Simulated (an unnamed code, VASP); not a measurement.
**One calculation of CdAu, two programs**

```
Cd Au
1.0
     3.31756    0.00000    0.00000
     0.00000    3.31756    0.00000
     0.00000    0.00000    3.31756
Cd Au
1 1
Direct
  0.50000 0.50000 0.50000
  0.00000 0.00000 0.00000
```

Alike in both runs: functional PBEsol; k mesh 12 × 12 × 12; occupations gaussian, width 0.1 eV; no spin polarisation.

The unnamed code relaxed the structure, and its values are those at the end. VASP's run is a single point on that final structure, the one shown.

|  | VASP | unnamed code |
| --- | --- | --- |
| version | VASP 6.6.1 | unnamed code |
| potentials or method | VASP PAW PBE potentials, release 64 (Cd, Au) | scalar-relativistic, plane waves, PAW |
| plane-wave cutoff (eV) | 520 | 420 |
| valence electrons in the cell | 23 | 39 |

```csv
,VASP,unnamed code,unnamed code less VASP
gap on the k mesh at the Fermi level (eV),none,none,-
pressure (GPa),0.5,0.0,-0.51
```

A gap of «none» marks a metal or a gap that the smearing closes. The two sets of potentials don't hold the same shells in valence.

Caveats: the PAW data sets were made with another functional, which shifts forces and pressure a little (VASP). Spin-orbit coupling is left out, which matters for the levels of Au.

Cost of the runs:

- unnamed code: 27 s of wall time on 1 thread of an Arm Neoverse N1, started by `dft run input.yaml --threads 1 --pin off --max-ram 2560MiB --backend cpu --events-out ev --progress --plain --runs-dir out`.

Each time is that of a single run on a shared host, so it is rough. The unnamed code's time covers its whole relaxation, of 4 steps. The unnamed code was a development build.
